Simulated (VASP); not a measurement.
**Lattice of TePd, functional by functional**

How much does the relaxed cell of TePd depend on the functional? The starting structure is a measured crystal structure from the Crystallography Open Database.

Calculated with VASP 6.6.1; Kohn-Sham DFT with plane waves and PAW; PBEsol, LDA, PBE, PBEsol + D3(BJ), r2SCAN, r2SCAN + rVV10, optB86b-vdW and TPSS.

**1. The starting structure**

Symmetry: P6_3/mmc, No. 194, hexagonal system. The conventional cell has a = 4.152 Å, b = 4.152 Å, c = 5.672 Å, α = 90.00°, β = 90.00°, γ = 120.00°. Nearest to Te lie 6 Pd at 2.79 Å. Nearest to Pd lie 6 Te at 2.79 Å and 2 Pd at 2.84 Å. Farther neighbours and most contacts between anions are not listed.

**2. Relaxation with PBEsol**

PBEsol restores the gradient expansion of exchange and is tuned for the cells of solids.

INCAR

```
SYSTEM = TePd
PREC = Accurate
ENCUT = 450
EDIFF = 1E-06
NELM = 100
ISMEAR = 1
SIGMA = 0.15
LREAL = .FALSE.
ALGO = Normal
GGA = PS
NBANDS = 22
LORBIT = 11
LWAVE = .FALSE.
LCHARG = .FALSE.
KPAR = 4
IBRION = 2
NSW = 50
ISIF = 3
EDIFFG = -0.01
```

POSCAR

```
TePd
1.0
    4.1521000000      0.0000000000      0.0000000000
   -2.0760500000      3.5958240791      0.0000000000
    0.0000000000      0.0000000000      5.6719000000
Te Pd
2 2
Direct
    0.6666666667      0.3333333333      0.7500000000
    0.3333333333      0.6666666667      0.2500000000
    0.0000000000      0.0000000000      0.5000000000
    0.0000000000      0.0000000000      0.0000000000
```

KPOINTS

```
Automatic mesh
0
Gamma
10 10 6
0 0 0
```

PAW data sets: Te and Pd (PBE family, release 64).

Run with:

```sh
mpirun -np 4 vasp_std
```

Output:

```text
[banner, memory and clock lines left out]
running    4 mpi-ranks, on    1 nodes
 distrk:  each k-point on    1 cores,    4 groups
 distr:  one band on    1 cores,    1 groups

 POSCAR found type information on POSCAR TePd
 POSCAR found :  2 types and       4 ions
|                                                                             |
|               ----> ADVICE to this user running VASP <----                  |
|                                                                             |
|     You enforced a specific xc type in the INCAR file but a different       |
|     [... a line on the potential file left out ...]
|     I HOPE YOU KNOW WHAT YOU ARE DOING!                                     |
|                                                                             |

 LDA part: xc-table for (Slater+PW92), standard interpolation
 POSCAR, INCAR and KPOINTS ok, starting setup
 FFT: planning ... GRIDC
 FFT: planning ... GRID_SOFT
 FFT: planning ... GRID
 WAVECAR not read
 entering main loop
       N       E                     dE             d eps       ncg     rms          rms(c)
DAV:   1     0.155970665310E+03    0.15597E+03   -0.12814E+04  2472   0.114E+03
DAV:   2    -0.142127126248E+02   -0.17018E+03   -0.15950E+03  2788   0.243E+02
DAV:   3    -0.207158349374E+02   -0.65031E+01   -0.63721E+01  2934   0.475E+01
DAV:   4    -0.208109651819E+02   -0.95130E-01   -0.95099E-01  2906   0.621E+00
DAV:   5    -0.208128223807E+02   -0.18572E-02   -0.18571E-02  2980   0.818E-01    0.157E+01
DAV:   6    -0.205842125578E+02    0.22861E+00   -0.72327E-01  2584   0.799E+00    0.926E+00
DAV:   7    -0.205406080037E+02    0.43605E-01   -0.29057E-01  2584   0.528E+00    0.267E+00
DAV:   8    -0.205018852581E+02    0.38723E-01   -0.15321E-01  2566   0.392E+00    0.108E+00
DAV:   9    -0.205022249721E+02   -0.33971E-03   -0.53218E-03  2908   0.430E-01    0.796E-01
DAV:  10    -0.205017240990E+02    0.50087E-03   -0.49519E-03  2632   0.570E-01    0.262E-01
DAV:  11    -0.205014568378E+02    0.26726E-03   -0.36708E-04  2800   0.204E-01    0.207E-01
DAV:  12    -0.205014270912E+02    0.29747E-04   -0.94224E-05  2698   0.630E-02    0.751E-02
DAV:  13    -0.205014201003E+02    0.69909E-05   -0.89915E-06  2890   0.230E-02    0.223E-02
DAV:  14    -0.205014177395E+02    0.23609E-05   -0.36789E-06  2272   0.176E-02    0.748E-03
DAV:  15    -0.205014173859E+02    0.35357E-06   -0.11802E-06  1346   0.868E-03
   1 F= -.20501417E+02 E0= -.20500316E+02  d E =-.205014E+02
[...]
2 F= -.20502561E+02 E0= -.20501459E+02  d E =-.114316E-02
[...]
3 F= -.20504275E+02 E0= -.20503170E+02  d E =-.285802E-02
[...]
4 F= -.20505334E+02 E0= -.20504282E+02  d E =-.105812E-02
 trial-energy change:   -0.001058  1 .order   -0.001077   -0.001573   -0.000580
 step:   1.5756(harm=  1.4471)  dis= 0.00000  next Energy=   -20.505537 (dE=-0.126E-02)
 bond charge predicted
       N       E                     dE             d eps       ncg     rms          rms(c)
DAV:   1    -0.205071055448E+02   -0.17716E-02   -0.83954E-02  2596   0.193E+00    0.227E-01
DAV:   2    -0.205058645906E+02    0.12410E-02   -0.27435E-03  2636   0.529E-01    0.123E-01
DAV:   3    -0.205055606822E+02    0.30391E-03   -0.53431E-04  2800   0.222E-01    0.638E-02
DAV:   4    -0.205054581330E+02    0.10255E-03   -0.17072E-04  2724   0.974E-02    0.216E-02
DAV:   5    -0.205054574126E+02    0.72039E-06   -0.14033E-05  2918   0.256E-02    0.146E-02
DAV:   6    -0.205054571437E+02    0.26893E-06   -0.95724E-07  1412   0.762E-03
   5 F= -.20505457E+02 E0= -.20504439E+02  d E =-.118174E-02
 curvature:  -0.81 expect dE=-0.174E-04 dE for cont linesearch -0.158E-04
 trial: gam= 0.00000 g(F)=  0.174E-47 g(S)=  0.215E-04 ort =-0.200E-03 (trialstep = 0.105E+01)
 search vector abs. value=  0.215E-04
 reached required accuracy - stopping structural energy minimisation
```

It took 1.9 min on 4 MPI ranks of AMD EPYC 7R43, shared host; peak memory 0.82 GiB.

Lines that name or quote the potential files are left out of all logs, and their timing lines are given in words.

Parts of OUTCAR (step 2):

```text
ion  position               nearest neighbor table
   1  0.667  0.333  0.750-   3 2.79   4 2.79   3 2.79   4 2.79   3 2.79   4 2.79
   2  0.333  0.667  0.250-   3 2.79   4 2.79   3 2.79   4 2.79   3 2.79   4 2.79
   3  0.000  0.000  0.500-   1 2.79   2 2.79   1 2.79   2 2.79   1 2.79   2 2.79   4 2.84   4 2.84

  LATTYP: Found a hexagonal cell.
 ALAT       =     4.1521000000
 C/A-ratio  =     1.3660316466

 Subroutine GETGRP returns: Found 24 space group operations
 (whereof 12 operations were pure point group operations)

The static configuration has the point symmetry D_3d.
 The point group associated with its full space group is D_6h.

 Found     56 irreducible k-points:

   k-points           NKPTS =     56   k-points in BZ     NKDIM =     56   number of bands    NBANDS=     22

   dimension x,y,z NGX =    30 NGY =   30 NGZ =   40
   dimension x,y,z NGXF=    60 NGYF=   60 NGZF=   80

   ENCUT  =  450.0 eV  33.07 Ry    5.75 a.u.   7.18  7.18  9.81*2*pi/ulx,y,z

   NELECT =      32.0000    total number of electrons

 k-points in reciprocal lattice and weights: Automatic mesh
   0.00000000  0.00000000  0.00000000       0.002
   0.10000000 -0.00000000  0.00000000       0.010
   0.20000000 -0.00000000  0.00000000       0.010
   0.30000000 -0.00000000  0.00000000       0.010
   0.40000000 -0.00000000  0.00000000       0.010
   0.50000000  0.00000000  0.00000000       0.005
   0.10000000  0.10000000  0.00000000       0.010
   0.20000000  0.10000000  0.00000000       0.020
   0.30000000  0.10000000  0.00000000       0.020
[...]
0.40000000  0.20000000  0.50000000       0.010
   0.30000000  0.30000000  0.50000000       0.010

 average (electrostatic) potential at core
       1 -85.8364       2 -85.8364       3 -71.4905       4 -71.4905

 E-fermi :   9.1633

 k-point     1 :       0.0000    0.0000    0.0000
  band No.  band energies     occupation
    ...
     11       7.0544      2.00000
     12       7.0544      2.00000
     13       8.0552      2.00000
     14       8.0552      2.00000
     15       9.0159      2.04640
     16       9.7205     -0.00000
     17      10.9659     -0.00000
     18      10.9659     -0.00000
     19      11.3981     -0.00000
     20      12.5057      0.00000
    ...

 k-point     2 :       0.1000   -0.0000    0.0000
  band No.  band energies     occupation
    ...
     11       7.0350      2.00000
     12       7.0546      2.00000
     13       7.5446      2.00000
     14       7.9596      2.00000
     15       8.9515      2.06267
     16       9.8672     -0.00000
     17      10.2375     -0.00000
     18      10.9057     -0.00000
     19      12.1934      0.00000
     20      13.1648      0.00000
    ...

 k-point     3 :       0.2000   -0.0000    0.0000
  band No.  band energies     occupation
    ...
     11       6.8210      2.00000
     12       6.9955      2.00000
     13       7.0559      2.00000
     14       7.6218      2.00000
     15       8.7214      2.00025
     16       9.3644     -0.06738
     17      10.1148     -0.00000
     18      10.9335     -0.00000
     19      12.7255      0.00000
     20      14.0720      0.00000
    ...

  Total       -0.0121334     -0.0121334      0.0385689     -0.0000000     -0.0000000      0.0000000
  in kB       -0.2313821     -0.2313821      0.7355045     -0.0000000     -0.0000000      0.0000000
  external PRESSURE =       0.0909134 kB  Pullay stress =       0.0000000 kB

  energy-cutoff  :      450.00
  volume of cell :       84.02
      direct lattice vectors                 reciprocal lattice vectors
     4.159541174 -0.000000000  0.000000000     0.240411131  0.138801431  0.000000000
    -2.079770587  3.602268325 -0.000000000     0.000000000  0.277602863  0.000000000
    -0.000000000 -0.000000000  5.607140662    -0.000000000  0.000000000  0.178344019

 POSITION                                       TOTAL-FORCE (eV/Angst)
 -----------------------------------------------------------------------------------
      2.07977      1.20076      4.20536        -0.000000     -0.000000      0.000000
     -0.00000      2.40151      1.40179         0.000000      0.000000      0.000000
     -2.07977      3.60227      2.80357        -0.000000     -0.000000      0.000000
     -2.07977      3.60227     -0.00000         0.000000     -0.000000      0.000000
 -----------------------------------------------------------------------------------
    total drift:                               -0.000000      0.000000     -0.000000

  FREE ENERGIE OF THE ION-ELECTRON SYSTEM (eV)
  ---------------------------------------------------
  free  energy   TOTEN  =       -20.5054571437 eV

  energy  without entropy=      -20.5024017088  energy(sigma->0) =      -20.50443867

 reached required accuracy - stopping structural energy minimisation

 total charge
# of ion       s       p       d       tot
------------------------------------------
    1        1.401   1.823   0.080   3.303
    2        1.401   1.823   0.080   3.303
    3        0.427   0.476   8.615   9.519
    4        0.427   0.476   8.615   9.519
--------------------------------------------------
tot          3.656   4.599  17.389  25.644

[... 3 further parts left out ...]
```

The PAW data sets were made with PBE, which is usual practice but a small mismatch for other functionals. The run keeps the 24 symmetry operations of its start, so it cannot find a distortion of lower symmetry.

With PBEsol the relaxed cell holds 21.004 Å³ an atom, -0.79 % against the measured cell, with a = 4.160 Å and c = 5.607 Å.

**3. Relaxation with LDA**

LDA, the lowest rung, knows the local density alone.

INCAR, as its differences from that of step 2:

```diff
@@ -9,3 +9,3 @@
 ALGO = Normal
-GGA = PS
+GGA = CA
 NBANDS = 22
```

POSCAR is that of step 2.

KPOINTS is that of step 2.

PAW data sets: Te and Pd (LDA family, release 64).

Run with:

```sh
mpirun -np 4 vasp_std
```

Output:

```text
[banner, memory and clock lines left out]
running    4 mpi-ranks, on    1 nodes
[...]
LDA part: xc-table for (Slater(with rela. corr.)+CA(PZ))
 , standard interpolation
 POSCAR, INCAR and KPOINTS ok, starting setup
[...]
entering main loop
       N       E                     dE             d eps       ncg     rms          rms(c)
DAV:   1     0.156812238300E+03    0.15681E+03   -0.12792E+04  2472   0.114E+03
DAV:   2    -0.156127180606E+02   -0.17242E+03   -0.16171E+03  2802   0.243E+02
DAV:   3    -0.223058495037E+02   -0.66931E+01   -0.65566E+01  2922   0.482E+01
DAV:   4    -0.224074244554E+02   -0.10157E+00   -0.10154E+00  2972   0.641E+00
[...]
DAV:  13    -0.221187343099E+02    0.11946E-04   -0.80246E-06  2868   0.202E-02    0.575E-02
DAV:  14    -0.221187260826E+02    0.82273E-05   -0.11452E-05  2650   0.295E-02    0.213E-02
DAV:  15    -0.221187252896E+02    0.79303E-06   -0.39946E-06  2612   0.139E-02
   1 F= -.22118725E+02 E0= -.22117621E+02  d E =-.221187E+02
[... from here on, the cycles between the ionic steps are left out ...]
   2 F= -.22102621E+02 E0= -.22101492E+02  d E =0.161046E-01
   3 F= -.22146441E+02 E0= -.22145261E+02  d E =-.277154E-01
   4 F= -.22147927E+02 E0= -.22146806E+02  d E =-.148628E-02
   5 F= -.22148278E+02 E0= -.22147211E+02  d E =-.183713E-02
   6 F= -.22148341E+02 E0= -.22147264E+02  d E =-.190020E-02
[...]
reached required accuracy - stopping structural energy minimisation
```

The job ended after 2.1 min (4 MPI ranks; peak memory 0.76 GiB; 8 min of CPU time).

From OUTCAR (step 3):

```text
  Total       -0.0103840     -0.0103840     -0.0018710      0.0000000      0.0000000      0.0000000
  in kB       -0.2022727     -0.2022727     -0.0364456      0.0000000      0.0000000      0.0000000
  external PRESSURE =      -0.1469970 kB  Pullay stress =       0.0000000 kB

 POSITION                                       TOTAL-FORCE (eV/Angst)
 -----------------------------------------------------------------------------------
      2.06575      1.19266      4.17306        -0.000000      0.000000      0.000000
     -0.00000      2.38532      1.39102         0.000000      0.000000      0.000000
      0.00000     -0.00000      2.78204         0.000000      0.000000      0.000000
      0.00000      0.00000      0.00000         0.000000     -0.000000      0.000000
 -----------------------------------------------------------------------------------
    total drift:                               -0.000000      0.000000     -0.000000

  FREE ENERGIE OF THE ION-ELECTRON SYSTEM (eV)
  ---------------------------------------------------
  free  energy   TOTEN  =       -22.1483408760 eV

  energy  without entropy=      -22.1451094418  energy(sigma->0) =      -22.14726373

[... 2 parts as in an earlier step ...]

[... 2 further parts left out ...]
[key lines of the parts left out:]
E-fermi :   9.5099
```

With LDA the relaxed cell holds 20.563 Å³ an atom, -2.87 % against the measured cell, with a = 4.131 Å and c = 5.564 Å. That is -2.10 % from PBEsol.

**4. Relaxation with PBE**

PBE, the usual starting point, adds the gradient of the density. This run starts from the cell of an earlier relaxation, which isn't shown; the restart sets up the plane waves anew.

INCAR, as its differences from that of step 3:

```diff
@@ -9,3 +9,3 @@
 ALGO = Normal
-GGA = CA
+GGA = PE
 NBANDS = 22
```

POSCAR

```
TePd
1.0
    4.2124404750      0.0000000000      0.0000000000
   -2.1062202375      3.6480804633      0.0000000000
    0.0000000000      0.0000000000      5.7293163900
Te Pd
2 2
Direct
    0.6666666667      0.3333333333      0.7500000000
    0.3333333333      0.6666666667      0.2500000000
    0.0000000000      0.0000000000      0.5000000000
    0.0000000000      0.0000000000      0.0000000000
```

KPOINTS is that of step 3.

The projector-augmented-wave data sets are Te and Pd (PBE family, release 64).

Run with:

```sh
mpirun -np 4 vasp_std
```

Output:

```text
[banner, memory and clock lines left out]
running    4 mpi-ranks, on    1 nodes
[...]
LDA part: xc-table for (Slater+PW92), standard interpolation
 POSCAR, INCAR and KPOINTS ok, starting setup
[...]
entering main loop
       N       E                     dE             d eps       ncg     rms          rms(c)
DAV:   1     0.158218087033E+03    0.15822E+03   -0.12729E+04  2472   0.113E+03
DAV:   2    -0.114686051338E+02   -0.16969E+03   -0.15884E+03  2834   0.241E+02
DAV:   3    -0.182274207000E+02   -0.67588E+01   -0.65643E+01  2972   0.473E+01
DAV:   4    -0.183318080401E+02   -0.10439E+00   -0.10433E+00  2946   0.632E+00
[...]
DAV:  13    -0.181382431365E+02    0.54126E-05   -0.72315E-06  2884   0.188E-02    0.288E-02
DAV:  14    -0.181382397122E+02    0.34243E-05   -0.71192E-06  2662   0.243E-02    0.659E-03
DAV:  15    -0.181382395878E+02    0.12435E-06   -0.10371E-06  1376   0.653E-03
   1 F= -.18138240E+02 E0= -.18137376E+02  d E =-.181382E+02
[...]
N       E                     dE             d eps       ncg     rms          rms(c)
DAV:   1    -0.181391638163E+02   -0.92410E-03   -0.14553E-02  2524   0.105E+00    0.212E-01
DAV:   2    -0.181384589834E+02    0.70483E-03   -0.47516E-03  2578   0.706E-01    0.106E-01
DAV:   3    -0.181382605491E+02    0.19843E-03   -0.44715E-04  2572   0.230E-01    0.445E-02
DAV:   4    -0.181382400007E+02    0.20548E-04   -0.52258E-05  2626   0.330E-02    0.187E-02
DAV:   5    -0.181382324092E+02    0.75915E-05   -0.18334E-05  2784   0.278E-02    0.163E-02
DAV:   6    -0.181382316477E+02    0.76148E-06   -0.13686E-06  1550   0.106E-02
   2 F= -.18138232E+02 E0= -.18137379E+02  d E =0.794016E-05
 trial-energy change:    0.000008  1 .order   -0.000007   -0.000078    0.000063
 step:   0.3970(harm=  0.5512)  dis= 0.00000  next Energy=   -18.138254 (dE=-0.145E-04)
 reached required accuracy - stopping structural energy minimisation
```

Wall time 55 s (4 MPI ranks); peak memory 0.84 GiB.

OUTCAR, selected parts (step 4):

```text
  Total       -0.0387594     -0.0387594     -0.0360297      0.0000000      0.0000000      0.0000000
  in kB       -0.7041387     -0.7041387     -0.6545483      0.0000000      0.0000000      0.0000000
  external PRESSURE =      -0.6876086 kB  Pullay stress =       0.0000000 kB

 POSITION                                       TOTAL-FORCE (eV/Angst)
 -----------------------------------------------------------------------------------
      2.10737      1.21669      4.29950         0.000000     -0.000000      0.000000
     -0.00000      2.43338      1.43317        -0.000000      0.000000      0.000000
      0.00000     -0.00000      2.86633         0.000000      0.000000      0.000000
      0.00000      0.00000     -0.00000         0.000000      0.000000      0.000000
 -----------------------------------------------------------------------------------
    total drift:                               -0.000000      0.000000     -0.000000

  FREE ENERGIE OF THE ION-ELECTRON SYSTEM (eV)
  ---------------------------------------------------
  free  energy   TOTEN  =       -18.1382316477 eV

  energy  without entropy=      -18.1356729621  energy(sigma->0) =      -18.13737875

[... 2 parts as in an earlier step ...]

[... 2 further parts left out ...]
[key lines of the parts left out:]
E-fermi :   8.5580
```

With PBE the relaxed cell holds 22.048 Å³ an atom, +4.14 % against the measured cell, with a = 4.215 Å and c = 5.733 Å. That is +4.97 % from PBEsol.

(Part 1 of 2 ends here.)

[Lines on the potential files, build, host, timing and source positions are cut from VASP's logs without a mark.]

[Logs are printed without paths, hosts, clocks, repeated set-up lines and the standing remarks that a program may print on its own settings, such as how far it seeks lower states.]

[Hosts, paths, dates, database ids (printed as entryN), source tags and the programs' standing remarks are cut or masked in the printed files.]
